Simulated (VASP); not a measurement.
**LaBi: structure and properties in VASP**

How well does r2SCAN reproduce what experiment finds for LaBi? The cell is relaxed first, and properties follow on it. The steps: full relaxation (r2SCAN), second relaxation, single point with fields (r2SCAN), bands along the symmetry lines (r2SCAN), total and projected DOS (r2SCAN), band structure (r2SCAN + SOC), volume scan with r2SCAN, fit for r2SCAN and vibrations at Γ (r2SCAN). The start is a cell from a database of measured crystal structures.

Method: r2SCAN; plane waves and PAW (La, Bi_d), in VASP 6.6.1.

**What experiment says.**

“Tuning the electronic and the crystalline structure of LaBi by pressure” (2016, arxiv:1607.03560) reports for LaBi, rock salt (B1), by high-pressure synchrotron XRD (powder from In-flux crystals, neon medium): bulk modulus (Birch-Murnaghan fit, reference pressure 0) 52 ± 1 GPa [Birch-Murnaghan fit with P0 and V0 held fixed].

The database entry behind the starting cell differs from later determinations by our own check (about 0.2 % short), so it need not match the best structure at ambient conditions.

### Step 1. Starting point

Before any relaxation, the start is as follows. It takes space group Fm-3m (No. 225, cubic). The conventional cell has a = 6.565 Å, b = 6.565 Å, c = 6.565 Å, α = 90.00°, β = 90.00°, γ = 90.00°. La has 6 Bi at 3.28 Å nearest. Nearest to Bi lie 6 La at 3.28 Å. Farther neighbours are not listed.

Structure file:

```cif
data_structure
_symmetry_space_group_name_H-M 'P 1'
_symmetry_Int_Tables_number 1
_cell_length_a 4.6422
_cell_length_b 4.6422
_cell_length_c 4.6422
_cell_angle_alpha 60.000
_cell_angle_beta 60.000
_cell_angle_gamma 60.000
_cell_volume 70.74
loop_
_atom_site_label
_atom_site_type_symbol
_atom_site_fract_x
_atom_site_fract_y
_atom_site_fract_z
_atom_site_occupancy
La1 La 0.00000 0.00000 0.00000 1
Bi2 Bi 0.50000 0.50000 0.50000 1
```

### Step 2. Full relaxation (r2SCAN)

The start need not lie at this functional's minimum. ISIF = 3 frees volume, shape and positions, and EDIFFG sets the threshold on forces and stress at which the search stops. r2SCAN adds the kinetic-energy density, costs more than a GGA and is run with LASPH.

Input file INCAR:

```
SYSTEM = LaBi
PREC = Accurate
ENCUT = 400
EDIFF = 1E-06
NELM = 100
ISMEAR = 1
SIGMA = 0.2
LREAL = .FALSE.
ALGO = Normal
METAGGA = R2SCAN
LASPH = .TRUE.
NBANDS = 19
LORBIT = 11
LWAVE = .FALSE.
LCHARG = .FALSE.
KPAR = 2
IBRION = 2
NSW = 60
ISIF = 3
EDIFFG = -0.01
```

Input file POSCAR:

```
LaBi
1.0
    0.0000000000      3.2825000000      3.2825000000
    3.2825000000      0.0000000000      3.2825000000
    3.2825000000      3.2825000000      0.0000000000
La Bi
1 1
Direct
    0.0000000000      0.0000000000      0.0000000000
    0.5000000000      0.5000000000      0.5000000000
```

Input file KPOINTS:

```
Automatic mesh
0
Gamma
6 6 6
0 0 0
```

The projector-augmented-wave data sets are La and Bi_d (PBE family, release 64).

Launch:

```sh
$ mpirun -np 2 vasp_std
```

What it wrote:

```text
[banner, memory and clock lines left out]
running    2 mpi-ranks, on    1 nodes
 distrk:  each k-point on    1 cores,    2 groups
 distr:  one band on    1 cores,    1 groups

 POSCAR found type information on POSCAR LaBi
 POSCAR found :  2 types and       2 ions
|                                                                             |
|               ----> ADVICE to this user running VASP <----                  |
|                                                                             |
|     You enforced a specific xc type in the INCAR file but a different       |
|     [... a line on the potential file left out ...]
|     I HOPE YOU KNOW WHAT YOU ARE DOING!                                     |
|                                                                             |

 LDA part: xc-table for (None), standard interpolation
 POSCAR, INCAR and KPOINTS ok, starting setup
 FFT: planning ... GRIDC
 FFT: planning ... GRID_SOFT
 FFT: planning ... GRID
 WAVECAR not read
 entering main loop
       N       E                     dE             d eps       ncg     rms          rms(c)
DAV:   1     0.186163912268E+03    0.18616E+03   -0.10246E+04   624   0.160E+03
DAV:   2    -0.681973598389E+02   -0.25436E+03   -0.24729E+03   752   0.353E+02
DAV:   3    -0.958232660749E+02   -0.27626E+02   -0.27027E+02   830   0.162E+02
DAV:   4    -0.973115467464E+02   -0.14883E+01   -0.14862E+01  1165   0.325E+01
DAV:   5    -0.973766095034E+02   -0.65063E-01   -0.65047E-01   880   0.507E+00    0.344E+00
DAV:   6    -0.908158610686E+02    0.65607E+01   -0.19705E+00  1041   0.157E+01    0.196E+00
DAV:   7    -0.908357302883E+02   -0.19869E-01   -0.31340E-01  1016   0.384E+00    0.103E+00
DAV:   8    -0.908545304006E+02   -0.18800E-01   -0.42959E-02  1133   0.172E+00    0.412E-01
DAV:   9    -0.908590016014E+02   -0.44712E-02   -0.23891E-02  1112   0.160E+00    0.105E-01
DAV:  10    -0.908588474778E+02    0.15412E-03   -0.21841E-03  1032   0.449E-01    0.327E-02
DAV:  11    -0.908588537804E+02   -0.63025E-05   -0.15211E-04  1088   0.110E-01    0.156E-02
DAV:  12    -0.908588578430E+02   -0.40626E-05   -0.10640E-04  1008   0.860E-02    0.898E-03
DAV:  13    -0.908588603026E+02   -0.24597E-05   -0.16835E-05  1064   0.352E-02    0.302E-03
DAV:  14    -0.908588586531E+02    0.16495E-05   -0.38097E-06  1024   0.195E-02    0.272E-03
DAV:  15    -0.908588596165E+02   -0.96342E-06   -0.10112E-06   776   0.820E-03
   1 F= -.90858860E+02 E0= -.90859487E+02  d E =-.908589E+02
 curvature:   0.00 expect dE= 0.000E+00 dE for cont linesearch  0.000E+00
 trial: gam= 0.00000 g(F)=  0.183E-58 g(S)=  0.769E-01 ort = 0.000E+00 (trialstep = 0.100E+01)
 search vector abs. value=  0.769E-01
 bond charge predicted
       N       E                     dE             d eps       ncg     rms          rms(c)
DAV:   1    -0.921086376678E+02   -0.12498E+01   -0.41705E+01   850   0.844E+01    0.594E+00
DAV:   2    -0.910541416769E+02    0.10545E+01   -0.30792E+00   906   0.238E+01    0.226E+00
DAV:   3    -0.908675647768E+02    0.18658E+00   -0.78306E-01   919   0.104E+01    0.255E-01
DAV:   4    -0.908666244380E+02    0.94034E-03   -0.24850E-02   969   0.140E+00    0.177E-01
DAV:   5    -0.908666608519E+02   -0.36414E-04   -0.20763E-03  1062   0.286E-01    0.166E-01
DAV:   6    -0.908671133601E+02   -0.45251E-03   -0.85876E-03   971   0.655E-01    0.662E-02
DAV:   7    -0.908669537376E+02    0.15962E-03   -0.93833E-04   975   0.284E-01    0.234E-02
DAV:   8    -0.908669668190E+02   -0.13081E-04   -0.24424E-04  1159   0.112E-01    0.108E-02
DAV:   9    -0.908669621566E+02    0.46625E-05   -0.35022E-05   946   0.566E-02    0.292E-03
DAV:  10    -0.908669620294E+02    0.12719E-06   -0.59665E-06  1008   0.218E-02
   2 F= -.90866962E+02 E0= -.90866983E+02  d E =-.810241E-02
 trial-energy change:   -0.008102  1 .order   -0.010143   -0.076857    0.056572
 step:   0.5533(harm=  0.5760)  dis= 0.00000  next Energy=   -90.879778 (dE=-0.209E-01)
 bond charge predicted
       N       E                     dE             d eps       ncg     rms          rms(c)
DAV:   1    -0.911340449148E+02   -0.26708E+00   -0.78129E+00   856   0.337E+01    0.264E+00
DAV:   2    -0.909189838724E+02    0.21506E+00   -0.54047E-01   856   0.967E+00    0.109E+00
DAV:   3    -0.908784472976E+02    0.40537E-01   -0.18769E-01   908   0.524E+00    0.117E-01
DAV:   4    -0.908791299806E+02   -0.68268E-03   -0.68556E-03   893   0.796E-01    0.866E-02
DAV:   5    -0.908794916613E+02   -0.36168E-03   -0.26570E-03   982   0.444E-01    0.397E-02
DAV:   6    -0.908795258592E+02   -0.34198E-04   -0.19041E-04  1144   0.142E-01    0.223E-02
DAV:   7    -0.908795565685E+02   -0.30709E-04   -0.99275E-05  1019   0.761E-02    0.882E-03
DAV:   8    -0.908795608580E+02   -0.42895E-05   -0.29460E-05  1108   0.424E-02    0.355E-03
DAV:   9    -0.908795610162E+02   -0.15822E-06   -0.31116E-06   844   0.157E-02
   3 F= -.90879561E+02 E0= -.90879796E+02  d E =-.207014E-01
 curvature:  -0.29 expect dE=-0.166E-05 dE for cont linesearch -0.166E-05
 trial: gam=-0.00859 g(F)=  0.106E-57 g(S)=  0.577E-05 ort = 0.666E-03 (trialstep = 0.911E+00)
 search vector abs. value=  0.534E-09
 reached required accuracy - stopping structural energy minimisation
```

The job ended after 2.3 min (2 MPI ranks of AMD EPYC 7R43, shared host; peak memory 0.32 GiB).

The logs omit lines about the potential files and the build; timing stands in the text.

Parts of OUTCAR (step 2):

```text
ion  position               nearest neighbor table
   1  0.000  0.000  0.000-   2 3.28   2 3.28   2 3.28   2 3.28   2 3.28   2 3.28
   2  0.500  0.500  0.500-   1 3.28   1 3.28   1 3.28   1 3.28   1 3.28   1 3.28

  LATTYP: Found a face centered cubic cell.
 ALAT       =     6.5650000000

 Subroutine GETGRP returns: Found 48 space group operations
 (whereof 48 operations were pure point group operations)

The static configuration has the point symmetry O_h .

 Found     16 irreducible k-points:

   k-points           NKPTS =     16   k-points in BZ     NKDIM =     16   number of bands    NBANDS=     19

   dimension x,y,z NGX =    30 NGY =   30 NGZ =   30
   dimension x,y,z NGXF=    60 NGYF=   60 NGZF=   60

   ENCUT  =  400.0 eV  29.40 Ry    5.42 a.u.   7.57  7.57  7.57*2*pi/ulx,y,z

   NELECT =      26.0000    total number of electrons

 k-points in reciprocal lattice and weights: Automatic mesh
   0.00000000  0.00000000  0.00000000       0.005
   0.16666667  0.00000000  0.00000000       0.037
   0.33333333  0.00000000  0.00000000       0.037
   0.50000000  0.00000000  0.00000000       0.019
   0.16666667  0.16666667  0.00000000       0.028
   0.33333333  0.16666667  0.00000000       0.111
   0.50000000  0.16666667  0.00000000       0.111
  -0.33333333  0.16666667  0.00000000       0.111
  -0.16666667  0.16666667  0.00000000       0.056
[...]
-0.33333333  0.33333333  0.16666667       0.111
  -0.33333333  0.50000000  0.16666667       0.056

 average (electrostatic) potential at core
       1-103.6294       2-109.5798

 E-fermi :   6.6411

 k-point     1 :       0.0000    0.0000    0.0000
  band No.  band energies     occupation
    ...
      6     -15.5704      2.00000
      7     -10.6989      2.00000
      8     -10.6989      2.00000
      9     -10.6989      2.00000
     10      -4.2485      2.00000
     11       6.7462      0.23225
     12       6.7462      0.23224
     13       6.7462      0.23224
     14       7.9920     -0.00000
     15       7.9920     -0.00000
    ...

 k-point     2 :       0.1667    0.0000    0.0000
  band No.  band energies     occupation
    ...
      9     -10.6896      2.00000
     10      -4.0200      2.00000
     11       5.4285      2.00000
     12       5.9958      2.00005
     13       5.9958      2.00005
     14       8.0488     -0.00000
     15       8.2523     -0.00000
     16       8.2523     -0.00000
     17       8.7865     -0.00000
     18       8.8166     -0.00000
    ...

 k-point     3 :       0.3333    0.0000    0.0000
  band No.  band energies     occupation
    ...
      9     -10.6708      2.00000
     10      -3.5320      2.00000
     11       3.8736      2.00000
     12       5.1405      2.00000
     13       5.1405      2.00000
     14       8.2812     -0.00000
     15       8.6315     -0.00000
     16       8.6315     -0.00000
     17       8.8724     -0.00000
     18       8.8724     -0.00000
    ...

  Total        0.0089323      0.0089323      0.0089323     -0.0000000     -0.0000000      0.0000000
  in kB        0.1941904      0.1941904      0.1941904     -0.0000000     -0.0000000      0.0000000
  external PRESSURE =       0.1941904 kB  Pullay stress =       0.0000000 kB

  energy-cutoff  :      400.00
  volume of cell :       73.70
      direct lattice vectors                 reciprocal lattice vectors
     0.000000000  3.327652202  3.327652202    -0.150256087  0.150256087  0.150256087
     3.327652202  0.000000000  3.327652202     0.150256087 -0.150256087  0.150256087
     3.327652202  3.327652202  0.000000000     0.150256087  0.150256087 -0.150256087

 POSITION                                       TOTAL-FORCE (eV/Angst)
 -----------------------------------------------------------------------------------
      0.00000      0.00000      0.00000         0.000000     -0.000000      0.000000
      3.32765      3.32765      3.32765        -0.000000      0.000000     -0.000000
 -----------------------------------------------------------------------------------
    total drift:                                0.000000      0.000000     -0.000000

  FREE ENERGIE OF THE ION-ELECTRON SYSTEM (eV)
  ---------------------------------------------------
  free  energy   TOTEN  =       -90.8795610162 eV

  energy  without entropy=      -90.8802661041  energy(sigma->0) =      -90.87979605

 reached required accuracy - stopping structural energy minimisation

 total charge
# of ion       s       p       d       f       tot
--------------------------------------------------
    1        1.986   5.675   0.634   0.113   8.407
    2        1.393   1.781   9.859   0.000  13.032
--------------------------------------------------
tot          3.378   7.455  10.493   0.113  21.439

[... 3 further parts left out ...]
```

The k-mesh is coarse for a metal. The PAW data sets were made with PBE, which is usual practice but a small mismatch for other functionals. The run keeps the 48 symmetry operations of its start, so it cannot find a distortion of lower symmetry.

Step by step:

| step | energy less that of the first step (eV) | largest force (eV/Å) | pressure (GPa) | volume (Å³) |
| --- | --- | --- | --- | --- |
| 1 | 0.0000 | 0.0000 | 2.33 | 70.74 |
| 2 | -0.0081 | 0.0000 | -1.60 | 76.14 |
| 3 | -0.0207 | 0.0000 | 0.02 | 73.70 |

| conventional cell, symmetrised | before | after | change |
| --- | --- | --- | --- |
| a (Å) | 6.565 | 6.655 | +1.4 % |
| b (Å) | 6.565 | 6.655 | +1.4 % |
| c (Å) | 6.565 | 6.655 | +1.4 % |
| volume (Å³/atom) | 35.37 | 36.85 | +4.2 % |

The relaxed structure:

```
La Bi
1.0
     0.00000    3.32765    3.32765
     3.32765    0.00000    3.32765
     3.32765    3.32765    0.00000
La Bi
1 1
Direct
  0.00000 0.00000 0.00000
  0.50000 0.50000 0.50000
```

Numbers from this step:

```yaml
electrons: 26
bands: 19
irreducible_k_points: 16
symmetry_operations: 48
free_energy_toten: -90.8796 eV
energy_at_zero_smearing: -90.8798 eV
fermi_energy: 6.641 eV
pressure: 0.01942 GPa
metallic: yes
scf_cycles_over_all_ionic_steps: 34
```

It ends with forces that vanish by symmetry and a pressure of 0.02 GPa. The volume lies +4.2 % from that of the database's start.

### Step 3. Second relaxation

The basis stayed that of the start cell while the cell moved. A rerun from the cell reached resets it; the error of the finite cutoff stays.

INCAR is that of step 2.

Input file POSCAR:

```
LaBi
1.0
    0.0000000000      3.3276522019      3.3276522019
    3.3276522019      0.0000000000      3.3276522019
    3.3276522019      3.3276522019      0.0000000000
La Bi
1 1
Direct
    0.0000000000      0.0000000000      0.0000000000
    0.5000000000      0.5000000000      0.5000000000
```

KPOINTS is that of step 2.

Launch:

```sh
$ mpirun -np 2 vasp_std
```

What it wrote:

```text
[banner, memory and clock lines left out]
running    2 mpi-ranks, on    1 nodes
 distrk:  each k-point on    1 cores,    2 groups
 distr:  one band on    1 cores,    1 groups

 POSCAR found type information on POSCAR LaBi
 POSCAR found :  2 types and       2 ions
 [... a notice as in an earlier step ...]

 LDA part: xc-table for (None), standard interpolation
 POSCAR, INCAR and KPOINTS ok, starting setup
 FFT: planning ... GRIDC
 FFT: planning ... GRID_SOFT
 FFT: planning ... GRID
 WAVECAR not read
 entering main loop
       N       E                     dE             d eps       ncg     rms          rms(c)
DAV:   1     0.183005210601E+03    0.18301E+03   -0.10022E+04   608   0.160E+03
DAV:   2    -0.649159066354E+02   -0.24792E+03   -0.24264E+03   744   0.360E+02
DAV:   3    -0.949862385680E+02   -0.30070E+02   -0.29433E+02   768   0.162E+02
DAV:   4    -0.973175299871E+02   -0.23313E+01   -0.19470E+01  1178   0.381E+01
DAV:   5    -0.973862509555E+02   -0.68721E-01   -0.68667E-01   861   0.515E+00    0.336E+00
DAV:   6    -0.908363655235E+02    0.65499E+01   -0.19057E+00  1001   0.158E+01    0.189E+00
DAV:   7    -0.908587318084E+02   -0.22366E-01   -0.38672E-01  1085   0.425E+00    0.983E-01
DAV:   8    -0.908755198061E+02   -0.16788E-01   -0.31074E-02  1120   0.157E+00    0.447E-01
DAV:   9    -0.908807315435E+02   -0.52117E-02   -0.23594E-02  1128   0.160E+00    0.110E-01
DAV:  10    -0.908808162884E+02   -0.84745E-04   -0.70889E-03   949   0.517E-01    0.430E-02
DAV:  11    -0.908811106319E+02   -0.29434E-03   -0.37894E-03   968   0.441E-01    0.394E-02
DAV:  12    -0.908806763339E+02    0.43430E-03   -0.39056E-04  1040   0.174E-01    0.206E-02
DAV:  13    -0.908806810674E+02   -0.47336E-05   -0.21354E-05  1032   0.471E-02    0.108E-02
DAV:  14    -0.908806825965E+02   -0.15291E-05   -0.42598E-06  1000   0.177E-02    0.728E-03
DAV:  15    -0.908806835226E+02   -0.92605E-06   -0.51052E-06   909   0.145E-02
   1 F= -.90880684E+02 E0= -.90880920E+02  d E =-.908807E+02
 curvature:   0.00 expect dE= 0.000E+00 dE for cont linesearch  0.000E+00
 trial: gam= 0.00000 g(F)=  0.829E-58 g(S)=  0.493E-05 ort = 0.000E+00 (trialstep = 0.100E+01)
 search vector abs. value=  0.493E-05
 reached required accuracy - stopping structural energy minimisation
```

Elapsed: 54 s, on 2 MPI ranks; peak memory 0.31 GiB.

Parts of OUTCAR (step 3):

```text
  LATTYP: Found a face centered cubic cell.
 ALAT       =     6.6553044038

The static configuration has the point symmetry O_h .

 Found     16 irreducible k-points:

   dimension x,y,z NGX =    32 NGY =   32 NGZ =   32
   dimension x,y,z NGXF=    64 NGYF=   64 NGZF=   64

   ENCUT  =  400.0 eV  29.40 Ry    5.42 a.u.   7.67  7.67  7.67*2*pi/ulx,y,z

   NELECT =      26.0000    total number of electrons

 E-fermi :   6.6412

 k-point     1 :       0.0000    0.0000    0.0000
  band No.  band energies     occupation
    ...
      6     -15.5707      2.00000
      7     -10.6996      2.00000
      8     -10.6996      2.00000
      9     -10.6996      2.00000
     10      -4.2481      2.00000
     11       6.7469      0.22958
     12       6.7469      0.22958
     13       6.7469      0.22958
     14       7.9918     -0.00000
     15       7.9918     -0.00000
    ...

 k-point     2 :       0.1667    0.0000    0.0000
  band No.  band energies     occupation
    ...
      9     -10.6902      2.00000
     10      -4.0195      2.00000
     11       5.4289      2.00000
     12       5.9960      2.00005
     13       5.9960      2.00005
     14       8.0495     -0.00000
     15       8.2526     -0.00000
     16       8.2526     -0.00000
     17       8.7901     -0.00000
     18       8.8194     -0.00000
    ...

  Total        0.0082559      0.0082559      0.0082559      0.0000000     -0.0000000     -0.0000000
  in kB        0.1794868      0.1794868      0.1794868      0.0000000     -0.0000000     -0.0000000
  external PRESSURE =       0.1794868 kB  Pullay stress =       0.0000000 kB

 POSITION                                       TOTAL-FORCE (eV/Angst)
 -----------------------------------------------------------------------------------
      0.00000      0.00000      0.00000         0.000000      0.000000      0.000000
      3.32765      3.32765      3.32765        -0.000000     -0.000000     -0.000000
 -----------------------------------------------------------------------------------
    total drift:                               -0.000000     -0.000000      0.000000

  FREE ENERGIE OF THE ION-ELECTRON SYSTEM (eV)
  ---------------------------------------------------
  free  energy   TOTEN  =       -90.8806835226 eV

  energy  without entropy=      -90.8813939013  energy(sigma->0) =      -90.88092032

 total charge
# of ion       s       p       d       f       tot
--------------------------------------------------
    1        1.985   5.675   0.634   0.113   8.407
    2        1.393   1.781   9.859   0.000  13.032
--------------------------------------------------
tot          3.378   7.455  10.493   0.113  21.439

[... 5 parts as in an earlier step ...]

[... 6 further parts left out ...]
```

CONTCAR:

```
LaBi
   1.00000000000000
     0.0000000000000000    3.3276522018999999    3.3276522018999999
     3.3276522018999999    0.0000000000000000    3.3276522018999999
     3.3276522018999999    3.3276522018999999    0.0000000000000000
  La              Bi
     1     1
Direct
     0.0000000000000000    0.0000000000000000    0.0000000000000000
     0.5000000000000000    0.5000000000000000    0.5000000000000000
```

Little changed from the start: no atom moved by 0.005 Å and no cell edge by 0.1 %.

This step gave:

- free energy (TOTEN): -90.8807 eV
- energy at zero smearing: -90.8809 eV
- pressure: 0.01795 GPa
- SCF cycles over all ionic steps: 15

It ends with forces that vanish by symmetry and a pressure of 0.02 GPa. The volume moved by under 0.01 %: the run met its threshold at the first step.

(Continued in part 2 of 5.)

[Lines on the potential files, build, host, timing and source positions are cut from VASP's logs without a mark.]

[Logs are printed without paths, hosts, clocks, repeated set-up lines and the standing remarks that a program may print on its own settings, such as how far it seeks lower states.]

[Hosts, paths, dates, database ids (printed as entryN), source tags and the programs' standing remarks are cut or masked in the printed files.]

[A measured line is paired with the nearest computed mode of its activity, which favours agreement.]

[In band tables of VASP the shares of atoms and orbitals are scaled to a sum of 1 inside the atoms' spheres.]
